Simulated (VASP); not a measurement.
# GdTl (Pm-3m) in VASP: further runs, part 3 of 3

VASP 6.6.1. The steps go on from the part before.

## Step 4: Single point, PBEsol, collinear spin, ferromagnetic start

This run uses another cell than the first one, of 28.29 Å³/atom, 1.041 times its volume.

Contents of INCAR:

```
SYSTEM = GdTl
ALGO = Normal
EDIFF = 1E-7
ENCUT = 520
GGA = PS
ISIF = 2
ISMEAR = -1
ISPIN = 2
LASPH = .True.
LCHARG = .False.
LMAXMIX = 6
LORBIT = 11
LREAL = .False.
LWAVE = .False.
MAGMOM = 7 0
NBANDS = 26
NELM = 150
PREC = Accurate
SIGMA = 0.15
```

Contents of KPOINTS:

```
k-points
0
Gamma
  8 8 8
  0 0 0
```

Contents of POSCAR:

```
GdTl
1.0
    3.8388209824      0.0000000000      0.0000000000
    0.0000000000      3.8388209824      0.0000000000
    0.0000000000      0.0000000000      3.8388209824
Gd Tl
1 1
Direct
    0.0000000000      0.0000000000      0.0000000000
    0.5000000000      0.5000000000      0.5000000000
```

Potentials or basis: VASP PAW PBE potentials, release 64 (Gd, Tl_d).

The run is started by

```bash
cat potpaw_PBE.64/Gd/POTCAR potpaw_PBE.64/Tl_d/POTCAR > POTCAR
mpirun -np 1 vasp_std > vasp.out
```

OUTCAR:

```text
SYSTEM = GdTl
   EDIFF = 1E-7
   ENCUT = 520
   GGA = PS
   ISIF = 2
   ISMEAR = -1
   ISPIN = 2
   LASPH = .True.
   LORBIT = 11
   LREAL = .False.
   NELM = 150
   PREC = Accurate

 ion  position               nearest neighbor table
   1  0.000  0.000  0.000-   2 3.32   2 3.32   2 3.32   2 3.32   2 3.32   2 3.32   2 3.32   2 3.32

   2  0.500  0.500  0.500-   1 3.32   1 3.32   1 3.32   1 3.32   1 3.32   1 3.32   1 3.32   1 3.32

  LATTYP: Found a simple cubic cell.
 ALAT       =     3.8388209824

  Lattice vectors:

 A1 = (   3.8388209824,   0.0000000000,   0.0000000000)
 A2 = (   0.0000000000,   3.8388209824,   0.0000000000)
 A3 = (   0.0000000000,   0.0000000000,   3.8388209824)

Analysis of symmetry for initial positions (statically):
=====================================================================
 Subroutine PRICEL returns:
 Original cell was already a primitive cell.

 Routine SETGRP: Setting up the symmetry group for a
 simple cubic supercell.

 Subroutine GETGRP returns: Found 48 space group operations
[... 9 lines left out ...]

 Routine SETGRP: Setting up the symmetry group for a
 simple cubic supercell.

 Subroutine GETGRP returns: Found 48 space group operations
 (whereof 48 operations were pure point group operations)
 out of a pool of 48 trial point group operations.

The dynamic configuration has the point symmetry O_h .

Analysis of structural, dynamic, and magnetic symmetry:
=====================================================================
 Subroutine PRICEL returns:
 Original cell was already a primitive cell.

 Routine SETGRP: Setting up the symmetry group for a
 simple cubic supercell.

 Subroutine GETGRP returns: Found 48 space group operations
 (whereof 48 operations were pure point group operations)
 out of a pool of 48 trial point group operations.

[... 141 lines left out ...]
  ---------------------------------------------------
  ext. energy  EPLUGINS =         0.00000000
  ---------------------------------------------------
  free energy    TOTEN  =       -15.64549375 eV

  energy without entropy =      -15.45730385  energy(sigma->0) =      -15.55139880

 E-fermi :   5.3148     XC(G=0): -10.6416

 val. band max:        5.2935573272   @ k =   0.5000   0.5000   0.2500
 cond. band min:       5.3398229796   @ k =   0.1250   0.1250   0.0000
 fundamental gap:      0.0462656524
 Fermi energy:         5.3147749374

 spin component 1

 k-point     1 :       0.0000    0.0000    0.0000
  band No.  band energies     occupation
      1     -39.9399      1.00000
      2     -17.3084      1.00000
      3     -17.3084      1.00000
      4     -17.3084      1.00000
      5      -6.2652      1.00000
      6      -6.2652      1.00000
[... 685 lines left out ...]
     25      11.0204      0.00000
     26      12.2984      0.00000

 [... further k-points ...]

 spin component 2

 k-point     1 :       0.0000    0.0000    0.0000
  band No.  band energies     occupation
      1     -36.8311      1.00000
      2     -15.0316      1.00000
      3     -15.0316      1.00000
      4     -15.0316      1.00000
      5      -6.2668      1.00000
      6      -6.2668      1.00000
[... 685 lines left out ...]
     25      12.0126      0.00000
     26      12.9181      0.00000

 [... further k-points ...]

------------------------ aborting loop because EDIFF is reached ----------------------------------------

  FORCE on cell =-STRESS in cart. coord.  units (eV):
  Direction    XX          YY          ZZ          XY          YZ          ZX
  --------------------------------------------------------------------------------------
  -------------------------------------------------------------------------------------
  Total       -0.7968535     -0.7968535     -0.7968535     -0.0000000     -0.0000000      0.0000000
  in kB      -22.5681242    -22.5681242    -22.5681242     -0.0000000     -0.0000000      0.0000000
  external PRESSURE =     -22.5681242 kB  Pullay stress =       0.0000000 kB

 VOLUME and BASIS-vectors are now :
 -----------------------------------------------------------------------------
  energy-cutoff  :      520.00
  volume of cell :       56.57
      direct lattice vectors                 reciprocal lattice vectors
     3.838820982  0.000000000  0.000000000     0.260496648  0.000000000  0.000000000
     0.000000000  3.838820982  0.000000000     0.000000000  0.260496648  0.000000000
     0.000000000  0.000000000  3.838820982     0.000000000  0.000000000  0.260496648

 POSITION                                       TOTAL-FORCE (eV/Angst)
 -----------------------------------------------------------------------------------
      0.00000      0.00000      0.00000         0.000000      0.000000      0.000000
      1.91941      1.91941      1.91941         0.000000      0.000000      0.000000
 -----------------------------------------------------------------------------------
    total drift:                                0.000000      0.000000      0.000000

  FREE ENERGIE OF THE ION-ELECTRON SYSTEM (eV)
  ---------------------------------------------------
  free  energy   TOTEN  =       -15.6454937454 eV

  energy  without entropy=      -15.4573038470  energy(sigma->0) =      -15.55139880

 total charge

# of ion       s       p       d       f       tot
--------------------------------------------------
    1        2.035   5.574   0.493   7.090  15.192
    2        1.076   0.656   9.599   0.000  11.331
--------------------------------------------------
tot          3.111   6.230  10.091   7.090  26.523

 magnetization (x)

# of ion       s       p       d       f       tot
--------------------------------------------------
    1       -0.000  -0.066   0.159   6.695   6.787
    2       -0.013  -0.011   0.006   0.000  -0.018
--------------------------------------------------
tot         -0.013  -0.078   0.165   6.695   6.769
```

OSZICAR:

```text
N       E                     dE             d eps       ncg     rms          rms(c)
DAV:   1     0.188680954893E+03    0.18868E+03   -0.12757E+04  5146   0.600E+03
DAV:   2     0.107212465604E+02   -0.17796E+03   -0.15335E+03  5062   0.454E+02
DAV:   3    -0.114962701749E+02   -0.22218E+02   -0.21662E+02  5590   0.127E+02
[... 12 lines left out ...]
DAV:  16    -0.156455591091E+02    0.73019E-05   -0.37737E-04  6130   0.189E-01    0.428E-01
DAV:  17    -0.156454918351E+02    0.67274E-04   -0.13203E-04  4606   0.249E-01    0.963E-02
DAV:  18    -0.156454943321E+02   -0.24970E-05   -0.22899E-05  6592   0.351E-02    0.299E-02
DAV:  19    -0.156454958624E+02   -0.15303E-05   -0.19579E-06  5562   0.200E-02    0.594E-02
DAV:  20    -0.156454937655E+02    0.20969E-05   -0.20899E-06  4798   0.306E-02    0.309E-02
DAV:  21    -0.156454937454E+02    0.20126E-07   -0.24127E-07  4108   0.817E-03
   1 F= -.15645494E+02 E0= -.15551399E+02  d E =-.188190E+00  mag=     7.1871
```

stdout:

```text
POSCAR found type information on POSCAR GdTl
 POSCAR found :  2 types and       2 ions
 scaLAPACK will be used
 -----------------------------------------------------------------------------
|                                                                             |
|                                                                             |
|     You enforced a specific xc type in the INCAR file but a different       |
|     I HOPE YOU KNOW WHAT YOU ARE DOING!                                     |
|                                                                             |
 -----------------------------------------------------------------------------

 LDA part: xc-table for (Slater+PW92), standard interpolation
 POSCAR, INCAR and KPOINTS ok, starting setup
 FFT: planning ... GRIDC
 FFT: planning ... GRID_SOFT
 FFT: planning ... GRID
 WAVECAR not read
 entering main loop
```

Run time: 4.8 min. Hardware: 1 thread of Intel Xeon 8259CL, shared host; peak memory 0.26 GiB.

What came out:

```
Free energy                                           : -15.6455 eV
Pressure                                              : -2.3 GPa
Net moment                                            : 7.19 μB per cell
Site moments                                          : Gd +6.79; Tl -0.02 μB
Valence electrons inside the program's atomic spheres : Gd 15.19; Tl 11.33
```

Levels at points of the mesh, in eV from the Fermi level:
Spin up:
| k point | band 17 | band 18 | band 19 | band 20 | band 21 | band 22 |
| --- | --- | --- | --- | --- | --- | --- |
| (0.00, 0.00, 0.00) | -4.43 | -0.43 | -0.43 | 3.12 | 3.12 | 3.12 |
| (0.50, 0.00, 0.00) | -4.42 | -4.13 | -0.26 | 0.46 | 0.46 | 3.35 |
| (0.50, 0.50, 0.00) | -4.43 | -1.21 | -1.21 | -0.42 | 2.21 | 2.21 |
| (0.50, 0.50, 0.50) | -3.80 | -2.54 | -2.54 | -2.54 | 4.31 | 4.31 |
Spin down:
| k point | band 8 | band 9 | band 10 | band 11 | band 12 | band 13 | band 14 | band 15 | band 16 | band 17 |
| --- | --- | --- | --- | --- | --- | --- | --- | --- | --- | --- |
| (0.00, 0.00, 0.00) | -11.39 | -11.39 | -8.65 | 0.44 | 0.44 | 0.52 | 0.52 | 0.52 | 0.61 | 0.61 |
| (0.50, 0.00, 0.00) | -11.37 | -11.34 | -6.58 | -3.72 | 0.55 | 0.59 | 0.65 | 0.65 | 0.66 | 0.68 |
| (0.50, 0.50, 0.00) | -11.47 | -11.19 | -6.29 | -1.03 | -1.03 | 0.40 | 0.51 | 0.59 | 0.59 | 0.73 |
| (0.50, 0.50, 0.50) | -11.19 | -11.19 | -4.57 | -2.23 | -2.23 | -2.23 | 0.62 | 0.62 | 0.62 | 0.71 |

Caveat: the PAW data sets were made with another functional, which shifts forces and pressure a little; spin-orbit coupling is left out, which moves the levels of the heavy elements; without U or exact exchange the f levels are misplaced, which can shift volumes. The state reached can hang on the start; a lower one may exist.

## Step 5: Single point, PBEsol, collinear spin, ferromagnetic start

This run uses another cell than the first one, of 28.84 Å³/atom, 1.061 times its volume.

Contents of INCAR:

```
  ALGO = Normal
  EDIFF = 1E-6
  ENCUT = 520
  GGA = PS
  ISIF = 2
  ISMEAR = -1
  ISPIN = 2
  LASPH = True
  LCHARG = True
  LELF = True
  LMAXMIX = 6
  LORBIT = 11
  LREAL = False
  LVHAR = True
  LWAVE = False
  MAGMOM = 7 0
  NBANDS = 26
  NELM = 150
  PREC = Accurate
  SIGMA = 0.15
```

Contents of KPOINTS:

```
k-points
0
Gamma
  8 8 8
```

Contents of POSCAR:

```
GdTl
1.0
    3.8637490899      0.0000000000      0.0000000000
    0.0000000000      3.8637490899      0.0000000000
    0.0000000000      0.0000000000      3.8637490899
Gd Tl
1 1
Direct
    0.0000000000      0.0000000000      0.0000000000
    0.5000000000      0.5000000000      0.5000000000
```

The run is started by

```bash
cat potpaw_PBE.64/Gd/POTCAR potpaw_PBE.64/Tl_d/POTCAR > POTCAR
mpirun -np 1 vasp_std > vasp.out
```

Run time: 4.1 min. Hardware: 1 thread of Intel Xeon 8259CL, shared host; peak memory 0.26 GiB.

The run converged. Its results:

- Free energy: -15.6277 eV
- Pressure: -3.2 GPa
- Net moment: 7.18 μB per cell
- Site moments: Gd +6.78; Tl -0.02 μB
- Valence electrons inside the program's atomic spheres: Gd 15.19; Tl 11.32

Levels at points of the mesh, in eV from the Fermi level:
Spin up:
```csv
k point,band 16,band 17,band 18,band 19,band 20,band 21,band 22,band 23
"(0.00, 0.00, 0.00)",-4.48,-4.43,-0.40,-0.40,3.06,3.06,3.06,3.37
"(0.50, 0.00, 0.00)",-4.44,-4.43,-4.08,-0.23,0.47,0.47,3.29,4.31
"(0.50, 0.50, 0.00)",-4.44,-4.44,-1.20,-1.20,-0.43,2.17,2.17,3.78
"(0.50, 0.50, 0.50)",-4.45,-3.84,-2.47,-2.47,-2.47,4.20,4.20,4.20
```
Spin down:
```
           k point  band 8  band 9  band 10  band 11  band 12  band 13  band 14  band 15  band 16  band 17
(0.00, 0.00, 0.00)  -11.36  -11.36    -8.56     0.45     0.45     0.52     0.52     0.52     0.60     0.60
(0.50, 0.00, 0.00)  -11.35  -11.31    -6.56    -3.67     0.55     0.58     0.63     0.63     0.65     0.70
(0.50, 0.50, 0.00)  -11.44  -11.18    -6.25    -1.02    -1.02     0.39     0.50     0.58     0.58     0.71
(0.50, 0.50, 0.50)  -11.17  -11.17    -4.59    -2.17    -2.17    -2.17     0.61     0.61     0.61     0.69
```

Caveat: the PAW data sets were made with another functional, which shifts forces and pressure a little; spin-orbit coupling is left out, which moves the levels of the heavy elements; without U or exact exchange the f levels are misplaced, which can shift volumes.

## Step 6: Single point, PBEsol, collinear spin, ferromagnetic start

This run uses another cell than the first one, of 29.39 Å³/atom, 1.082 times its volume.

Contents of INCAR:

```
PREC = Accurate ; ENCUT = 520
EDIFF = 1E-6 ; ISMEAR = -1
SIGMA = 0.15 ; LREAL = F
LASPH = T ; NELM = 150
ALGO = Normal ; ISIF = 2
LWAVE = F ; LCHARG = T
ISPIN = 2 ; MAGMOM = 7 0
LORBIT = 11 ; LMAXMIX = 6
GGA = PS ; LELF = T
LVHAR = T ; NBANDS = 26
```

Contents of KPOINTS:

```
Automatic mesh
0
Gamma
  8 8 8
```

Contents of POSCAR:

```
GdTl
1.0
    3.8883596202      0.0000000000      0.0000000000
    0.0000000000      3.8883596202      0.0000000000
    0.0000000000      0.0000000000      3.8883596202
Gd Tl
1 1
Direct
    0.0000000000      0.0000000000      0.0000000000
    0.5000000000      0.5000000000      0.5000000000
```

Potentials or basis: VASP PAW PBE potentials, release 64 (Gd, Tl_d).

The run is started by

```bash
cat potpaw_PBE.64/Gd/POTCAR potpaw_PBE.64/Tl_d/POTCAR > POTCAR
mpirun -np 1 vasp_std > vasp.out
```

It took 4.5 min on 1 thread of Intel Xeon 8259CL, shared host; peak memory 0.26 GiB.

Results (log left out):

```yaml
Free_energy: -15.6044 eV
Pressure: -3.8 GPa
Net_moment: 7.17 μB per cell
Site_moments: Gd +6.77; Tl -0.02 μB
Valence_electrons_inside_the_program's_atomic_spheres: Gd 15.18; Tl 11.31
```

Levels at points of the mesh, in eV from the Fermi level:
Spin up:
```
           k point  band 16  band 17  band 18  band 19  band 20  band 21  band 22  band 23
(0.00, 0.00, 0.00)    -4.49    -4.44    -0.38    -0.38     3.00     3.00     3.00     3.31
(0.50, 0.00, 0.00)    -4.44    -4.43    -4.02    -0.20     0.47     0.47     3.24     4.22
(0.50, 0.50, 0.00)    -4.45    -4.45    -1.20    -1.20    -0.43     2.14     2.14     3.67
(0.50, 0.50, 0.50)    -4.45    -3.87    -2.41    -2.41    -2.41     4.10     4.10     4.10
```
Spin down:
```
           k point  band 9  band 10  band 11  band 12  band 13  band 14  band 15  band 16
(0.00, 0.00, 0.00)  -11.34    -8.47     0.47     0.47     0.51     0.51     0.51     0.59
(0.50, 0.00, 0.00)  -11.29    -6.54    -3.62     0.54     0.57     0.62     0.62     0.64
(0.50, 0.50, 0.00)  -11.16    -6.21    -1.02    -1.02     0.37     0.50     0.57     0.57
(0.50, 0.50, 0.50)  -11.16    -4.60    -2.10    -2.10    -2.10     0.60     0.60     0.60
```

Caveat: the PAW data sets were made with another functional, which shifts forces and pressure a little; spin-orbit coupling is left out, which moves the levels of the heavy elements; without U or exact exchange the f levels are misplaced, which can shift volumes.

## Step 7: The runs side by side

| cell | gap on the mesh (eV) | pressure (GPa) | moment (μB) |
| --- | --- | --- | --- |
| a = 3.788 Å, 2 atoms | none | -0.3 | 7.20 |
| a = 3.814 Å, 2 atoms | none | -1.3 | 7.20 |
| a = 3.839 Å, 2 atoms | none | -2.3 | 7.19 |
| a = 3.864 Å, 2 atoms | none | -3.2 | 7.18 |
| a = 3.888 Å, 2 atoms | none | -3.8 | 7.17 |

Alike in all rows: task single point; level PBEsol; potentials or basis VASP PAW PBE potentials, release 64 (Gd, Tl_d); spin collinear, ferromagnetic start; k mesh 8 × 8 × 8; cutoff (eV) 520; smearing fermi-dirac 0.15 eV.

Caveats: the PAW data sets were made with another functional, which shifts forces and pressure a little; spin-orbit coupling is left out, which moves the levels of the heavy elements; without U or exact exchange the f levels are misplaced, which can shift volumes.

Absolute energies hang on the potentials; compare differences alone.
